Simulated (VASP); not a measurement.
# ScZn (Pm-3m) in VASP: notebook

Runs on ScZn. Level: r2SCAN. Tasks: single point.

All numbers are computed with VASP 6.6.1; they aren't measurements. Logs are shortened: lines on timing, memory, paths and dates and some standing lists are left out, and cuts for length are marked.

## 1. The cell of the first run

Symmetry: Pm-3m, No. 221, cubic system. The conventional cell has a = 3.350 Å, b = 3.350 Å, c = 3.350 Å, α = 90.00°, β = 90.00°, γ = 90.00°. Sc (site symmetry m-3m) has 8 Zn at 2.90 Å and 6 Sc at 3.35 Å within 3.8 Å. Zn (site symmetry m-3m) has 8 Sc at 2.90 Å and 6 Zn at 3.35 Å within 3.8 Å.

## 2. Single point, r2SCAN

POSCAR

```
ScZn
1.0
    3.3500000000      0.0000000000      0.0000000000
    0.0000000000      3.3500000000      0.0000000000
    0.0000000000      0.0000000000      3.3500000000
Sc Zn
1 1
Direct
    0.0000000000      0.0000000000      0.0000000000
    0.5000000000      0.5000000000      0.5000000000
```

INCAR.step1

```
  PREC = Accurate
  ENCUT = 520
  ISMEAR = 0
  SIGMA = 0.15
  LREAL = False
  LASPH = True
  NELM = 60
  NBANDS = 18
  GGA = PE
  ALGO = Normal
  EDIFF = 1E-4
  LWAVE = True
  LCHARG = False
```

INCAR.step2

```
  PREC = Accurate
  ENCUT = 520
  EDIFF = 1E-7
  ISMEAR = 0
  SIGMA = 0.15
  LREAL = False
  LASPH = True
  NELM = 60
  ALGO = Normal
  ISIF = 2
  LWAVE = False
  LCHARG = True
  METAGGA = R2SCAN
  LMIXTAU = True
  LELF = True
  LVHAR = True
  NBANDS = 18
  ISTART = 1
```

KPOINTS

```
Automatic mesh
0
Gamma
  14 14 14
```

Potentials or basis: VASP PAW PBE potentials, release 64 (Sc_sv, Zn).

Run with:

```bash
cat potpaw_PBE.64/Sc_sv/POTCAR potpaw_PBE.64/Zn/POTCAR > POTCAR
cp INCAR.step1 INCAR
mpirun -np 1 vasp_std > vasp.out
cp INCAR.step2 INCAR
mpirun -np 1 vasp_std > vasp.out
```

OUTCAR:

```text
PREC = Accurate
   ENCUT = 520
   EDIFF = 1E-7
   ISMEAR = 0
   LREAL = False
   LASPH = True
   NELM = 60
   ISIF = 2
   METAGGA = R2SCAN
   ISTART = 1

 ion  position               nearest neighbor table
   1  0.000  0.000  0.000-   2 2.90   2 2.90   2 2.90   2 2.90   2 2.90   2 2.90   2 2.90   2 2.90

   2  0.500  0.500  0.500-   1 2.90   1 2.90   1 2.90   1 2.90   1 2.90   1 2.90   1 2.90   1 2.90

  LATTYP: Found a simple cubic cell.
 ALAT       =     3.3500000000

  Lattice vectors:

 A1 = (   3.3500000000,   0.0000000000,   0.0000000000)
 A2 = (   0.0000000000,   3.3500000000,   0.0000000000)
 A3 = (   0.0000000000,   0.0000000000,   3.3500000000)

Analysis of symmetry for initial positions (statically):
=====================================================================
 Subroutine PRICEL returns:
 Original cell was already a primitive cell.

 Routine SETGRP: Setting up the symmetry group for a
 simple cubic supercell.

 Subroutine GETGRP returns: Found 48 space group operations
 (whereof 48 operations were pure point group operations)
 out of a pool of 48 trial point group operations.

The static configuration has the point symmetry O_h .

Analysis of symmetry for dynamics (positions and initial velocities):
=====================================================================
 Subroutine PRICEL returns:
 Original cell was already a primitive cell.

 Routine SETGRP: Setting up the symmetry group for a
 simple cubic supercell.

 Subroutine GETGRP returns: Found 48 space group operations
 (whereof 48 operations were pure point group operations)
 out of a pool of 48 trial point group operations.

The dynamic configuration has the point symmetry O_h .

 Subroutine INISYM returns: Found 48 space group operations
 (whereof 48 operations are pure point group operations),
 and found     1 'primitive' translations

----------------------------------------------------------------------------------------

                                     Primitive cell

  volume of cell :      37.5954

  direct lattice vectors                    reciprocal lattice vectors
     3.350000000  0.000000000  0.000000000     0.298507463  0.000000000  0.000000000
     0.000000000  3.350000000  0.000000000     0.000000000  0.298507463  0.000000000
     0.000000000  0.000000000  3.350000000     0.000000000  0.000000000  0.298507463

  length of vectors
     3.350000000  3.350000000  3.350000000     0.298507463  0.298507463  0.298507463

  position of ions in fractional coordinates (direct lattice)
     0.000000000  0.000000000  0.000000000
     0.500000000  0.500000000  0.500000000

  ion indices of the primitive-cell ions
   primitive index   ion index
                 1           1
                 2           2

----------------------------------------------------------------------------------------

 KPOINTS: Automatic mesh

Automatic generation of k-mesh.
 Grid dimensions read from file:
 generate k-points for:   14   14   14

 Generating k-lattice:

  Cartesian coordinates                     Fractional coordinates (reciprocal lattice)
     0.021321962  0.000000000  0.000000000     0.071428571  0.000000000  0.000000000
     0.000000000  0.021321962  0.000000000     0.000000000  0.071428571  0.000000000
     0.000000000  0.000000000  0.021321962     0.000000000  0.000000000  0.071428571

  Length of vectors
     0.021321962  0.021321962  0.021321962

  Shift w.r.t. Gamma in fractional coordinates (k-lattice)
     0.000000000  0.000000000  0.000000000

 Subroutine IBZKPT returns following result:
 ===========================================

 Found    120 irreducible k-points:

 Following reciprocal coordinates:
            Coordinates               Weight
  0.000000  0.000000  0.000000      1.000000
  0.071429  0.000000  0.000000      6.000000
  0.142857  0.000000  0.000000      6.000000
  0.214286  0.000000  0.000000      6.000000
  0.285714  0.000000  0.000000      6.000000
  0.357143  0.000000  0.000000      6.000000
[... 16 lines left out ...]
  0.285714  0.214286  0.000000     24.000000
  0.357143  0.214286  0.000000     24.000000
 [... further k-points ...]
   k-points           NKPTS =    120   k-points in BZ     NKDIM =    120   number of bands    NBANDS=     18
   number of dos      NEDOS =    301   number of ions     NIONS =      2
   total plane-waves  NPLWV =  21952
   dimension x,y,z NGX =    28 NGY =   28 NGZ =   28
   dimension x,y,z NGXF=    56 NGYF=   56 NGZF=   56
   ions per type =               1   1
   NGX,Y,Z   is equivalent  to a cutoff of  13.90, 13.90, 13.90 a.u.
   NGXF,Y,Z  is equivalent  to a cutoff of  27.79, 27.79, 27.79 a.u.
 SYSTEM =  unknown system
   PREC   = accura    normal or accurate (medium, high low for compatibility)
   ISTART =      1    job   : 0-new  1-cont  2-samecut
   ICHARG =      0    charge: 1-file 2-atom 10-const
   ISPIN  =      1    spin polarized calculation?
   LNONCOLLINEAR =      F non collinear calculations
   LSORBIT =      F    spin-orbit coupling
   LASPH  =      T    aspherical Exc in radial PAW
   ENCUT  =  520.0 eV  38.22 Ry    6.18 a.u.   6.23  6.23  6.23*2*pi/ulx,y,z
   NELM   =     60;   NELMIN=  2; NELMDL=  0     # of ELM steps
   EDIFF  = 0.1E-06   stopping-criterion for ELM
   LREAL  =      F    real-space projection
   EDIFFG = 0.1E-05   stopping-criterion for IOM
   NSW    =      0    number of steps for IOM
   IBRION =     -1    ionic relax: 0-MD 1-quasi-New 2-CG
   NFREE  =      0    steps in history (QN), initial steepest desc. (CG)
   ISIF   =      2    stress and relaxation
   ISYM   =      2    0-nonsym 1-usesym 2-fastsym
   POTIM  = 0.5000    time-step for ionic-motion
   TEBEG  =    0.0;   TEEND  =   0.0 temperature during run
   PSTRESS=    0.0 pullay stress
   NELECT =      23.0000    total number of electrons
   NUPDOWN=      -1.0000    fix difference up-down
   EMIN   =  10.00;   EMAX   =-10.00  energy-range for DOS
   EFERMI =   0.00;   METHOD = LEGACY
   ISMEAR =     0;   SIGMA  =   0.15  broadening in eV -4-tet -1-fermi 0-gaus
   EFERMI_NEDOS =   21; number of points for ismear=-14 and -15
   IALGO  =     38    algorithm
   IMIX   =      4    mixing-type and parameters
     AMIX     =   0.40;   BMIX     =  1.00
     AMIX_MAG =   1.60;   BMIX_MAG =  1.00
  volume/ion in A,a.u.               =      18.80       126.85
  Fermi-wavevector in a.u.,A,eV,Ry     =   1.389758  2.626263 26.278678  1.931428
  Thomas-Fermi vector in A             =   2.513758
   LORBIT       =      0    0 simple, 1 ext, 2 COOP (PROOUT), +10 PAW based schemes
   METAGGA = R2SCAN    functional components
   LHFCALC =     F    Hartree Fock is set to
   AEXX    =    0.0000 exact exchange contribution
   IVDW    =     0    specifies the selected vdW correction
   LEPSILON=     F    determine dielectric tensor
   LRPA    =     F    only Hartree local field effects (RPA)
 non-spin polarized calculation
 Gauss-broadening in eV      SIGMA  =   0.15
  energy-cutoff  :      520.00
  volume of cell :       37.60
 maximum number of plane-waves:      1064
 NGX is ok and might be reduce to    28
   NGX = 13   NGY = 13   NGZ = 13

 number of electron      22.9999990 magnetization

 Free energy of the ion-electron system (eV)
  ---------------------------------------------------
  ext. energy  EPLUGINS =         0.00000000
  ---------------------------------------------------
  free energy    TOTEN  =       -21.11057393 eV

  energy without entropy =      -21.09267616  energy(sigma->0) =      -21.10162505

 E-fermi :   3.6791     XC(G=0): -11.6981

 val. band max:        3.6643829516   @ k =   0.1429   0.0714   0.0000
 cond. band min:       3.6821668781   @ k =   0.4286   0.2857   0.0714
 fundamental gap:      0.0177839265
 Fermi energy:         3.6791291110

 k-point     1 :       0.0000    0.0000    0.0000
  band No.  band energies     occupation
      1     -48.2001      2.00000
      2     -25.7717      2.00000
      3     -25.7717      2.00000
      4     -25.7717      2.00000
      5      -4.4279      2.00000
      6      -3.8123      2.00000
[... 10 lines left out ...]
     17       9.2937      0.00000
     18       9.2937      0.00000

 k-point     2 :       0.0714    0.0000    0.0000
  band No.  band energies     occupation
      1     -48.1993      2.00000
      2     -25.7808      2.00000
      3     -25.7709      2.00000
      4     -25.7709      2.00000
      5      -4.3483      2.00000
      6      -3.8077      2.00000
[... 10 lines left out ...]
     17       9.5318      0.00000
     18       9.5318      0.00000

 k-point     3 :       0.1429    0.0000    0.0000
  band No.  band energies     occupation
      1     -48.1972      2.00000
      2     -25.8064      2.00000
      3     -25.7687      2.00000
      4     -25.7687      2.00000
      5      -4.1194      2.00000
      6      -3.7951      2.00000
[... 10 lines left out ...]
     17      10.1203      0.00000
     18      10.1203      0.00000

 k-point     4 :       0.2143    0.0000    0.0000
  band No.  band energies     occupation
      1     -48.1941      2.00000
      2     -25.8431      2.00000
      3     -25.7656      2.00000
      4     -25.7656      2.00000
      5      -3.8445      2.00000
      6      -3.7768      2.00000
[... 375 lines left out ...]
      4     -25.7594      2.00000
      5      -3.7567      2.00000
      6      -3.6394      2.00000
[... 10 lines left out ...]
     17       9.1551      0.00000
     18      11.9327      0.00000

 k-point    23 :       0.2857    0.2143    0.0000
  band No.  band energies     occupation
      1     -48.1848      2.00000
      2     -25.8748      2.00000
      3     -25.8304      2.00000
      4     -25.7558      2.00000
      5      -3.7402      2.00000
      6      -3.6400      2.00000
[... 10 lines left out ...]
     17       9.4683      0.00000
     18      12.5586      0.00000

 k-point    24 :       0.3571    0.2143    0.0000
  band No.  band energies     occupation
      1     -48.1817      2.00000
      2     -25.9100      2.00000
      3     -25.8264      2.00000
      4     -25.7526      2.00000
      5      -3.7265      2.00000
      6      -3.6573      2.00000
[... 10 lines left out ...]
     17       9.9838      0.00000
     18      13.2184      0.00000

 [... further k-points ...]
[... 5 lines left out ...]
  --------------------------------------------------------------------------------------
  -------------------------------------------------------------------------------------
  Total       -0.2436509     -0.2436509     -0.2436509     -0.0000000     -0.0000000      0.0000000
  in kB      -10.3835117    -10.3835117    -10.3835117     -0.0000000     -0.0000000      0.0000000
  external PRESSURE =     -10.3835117 kB  Pullay stress =       0.0000000 kB

 VOLUME and BASIS-vectors are now :
 -----------------------------------------------------------------------------
  energy-cutoff  :      520.00
  volume of cell :       37.60
      direct lattice vectors                 reciprocal lattice vectors
     3.350000000  0.000000000  0.000000000     0.298507463  0.000000000  0.000000000
     0.000000000  3.350000000  0.000000000     0.000000000  0.298507463  0.000000000
     0.000000000  0.000000000  3.350000000     0.000000000  0.000000000  0.298507463

 POSITION                                       TOTAL-FORCE (eV/Angst)
 -----------------------------------------------------------------------------------
      0.00000      0.00000      0.00000         0.000000      0.000000      0.000000
      1.67500      1.67500      1.67500         0.000000      0.000000      0.000000
 -----------------------------------------------------------------------------------
    total drift:                                0.000000      0.000000      0.000000

  FREE ENERGIE OF THE ION-ELECTRON SYSTEM (eV)
  ---------------------------------------------------
  free  energy   TOTEN  =       -21.1105739330 eV

  energy  without entropy=      -21.0926761579  energy(sigma->0) =      -21.10162505
```

Run time: 7.9 min. Hardware: 1 thread of Intel Xeon 8259CL, shared host; peak memory 0.23 GiB.

What came out:

```yaml
Free_energy: -21.1106 eV
Pressure: -1.0 GPa
Band_gap_on_the_k_mesh: zero (an odd number of electrons rules out a gap without spin polarisation)
```

Levels at points of the mesh, in eV from the Fermi level:
```csv
k point,band 10,band 11,band 12,band 13,band 14,band 15
"(0.00, 0.00, 0.00)",-7.16,0.17,0.17,3.10,3.10,3.10
"(0.50, 0.00, 0.00)",-4.74,-3.86,0.51,1.33,1.33,3.14
"(0.50, 0.50, 0.00)",-3.74,-0.81,-0.81,0.34,2.26,2.26
"(0.50, 0.50, 0.50)",-1.82,-1.82,-1.82,0.91,3.91,3.91
```

Caveat: the PAW data sets were made with another functional, which shifts forces and pressure a little.

## 3. Single point, r2SCAN

POSCAR is that of step 2.

INCAR.step1

```
ALGO = Normal
EDIFF = 1E-4
ENCUT = 520
GGA = PE
ISMEAR = 0
LASPH = T
LCHARG = F
LREAL = F
LWAVE = T
NBANDS = 18
NELM = 80
PREC = Accurate
SIGMA = 0.15
```

INCAR.step2

```
ALGO = Normal
EDIFF = 1E-7
ENCUT = 520
ISIF = 2
ISMEAR = 0
ISTART = 1
LASPH = T
LCHARG = F
LMIXTAU = T
LREAL = F
LWAVE = F
METAGGA = R2SCAN
NBANDS = 18
NELM = 80
PREC = Accurate
SIGMA = 0.15
```

KPOINTS

```
k-points
0
Gamma
  16 16 16
```

Potentials or basis: VASP PAW PBE potentials, release 64 (Sc_sv, Zn).

Run with:

```bash
cat potpaw_PBE.64/Sc_sv/POTCAR potpaw_PBE.64/Zn/POTCAR > POTCAR
cp INCAR.step1 INCAR
mpirun -np 1 vasp_std > vasp.out
cp INCAR.step2 INCAR
mpirun -np 1 vasp_std > vasp.out
```

Wall time 11 min (1 thread of Intel Xeon 8259CL, shared host); peak memory 0.26 GiB.

The run converged. Its results:

```yaml
Free_energy: -21.1109 eV
Pressure: -1.0 GPa
Band_gap_on_the_k_mesh: zero (an odd number of electrons rules out a gap without spin polarisation)
```

Levels at points of the mesh, in eV from the Fermi level:
| k point | band 10 | band 11 | band 12 | band 13 | band 14 | band 15 |
| --- | --- | --- | --- | --- | --- | --- |
| (0.00, 0.00, 0.00) | -7.16 | 0.17 | 0.17 | 3.10 | 3.10 | 3.10 |
| (0.50, 0.00, 0.00) | -4.74 | -3.85 | 0.51 | 1.33 | 1.33 | 3.14 |
| (0.50, 0.50, 0.00) | -3.73 | -0.81 | -0.81 | 0.34 | 2.26 | 2.26 |
| (0.50, 0.50, 0.50) | -1.81 | -1.81 | -1.81 | 0.91 | 3.91 | 3.91 |

Caveat: the PAW data sets were made with another functional, which shifts forces and pressure a little.

The gap in the log of VASP goes by the Fermi energy; the results here count the filled bands.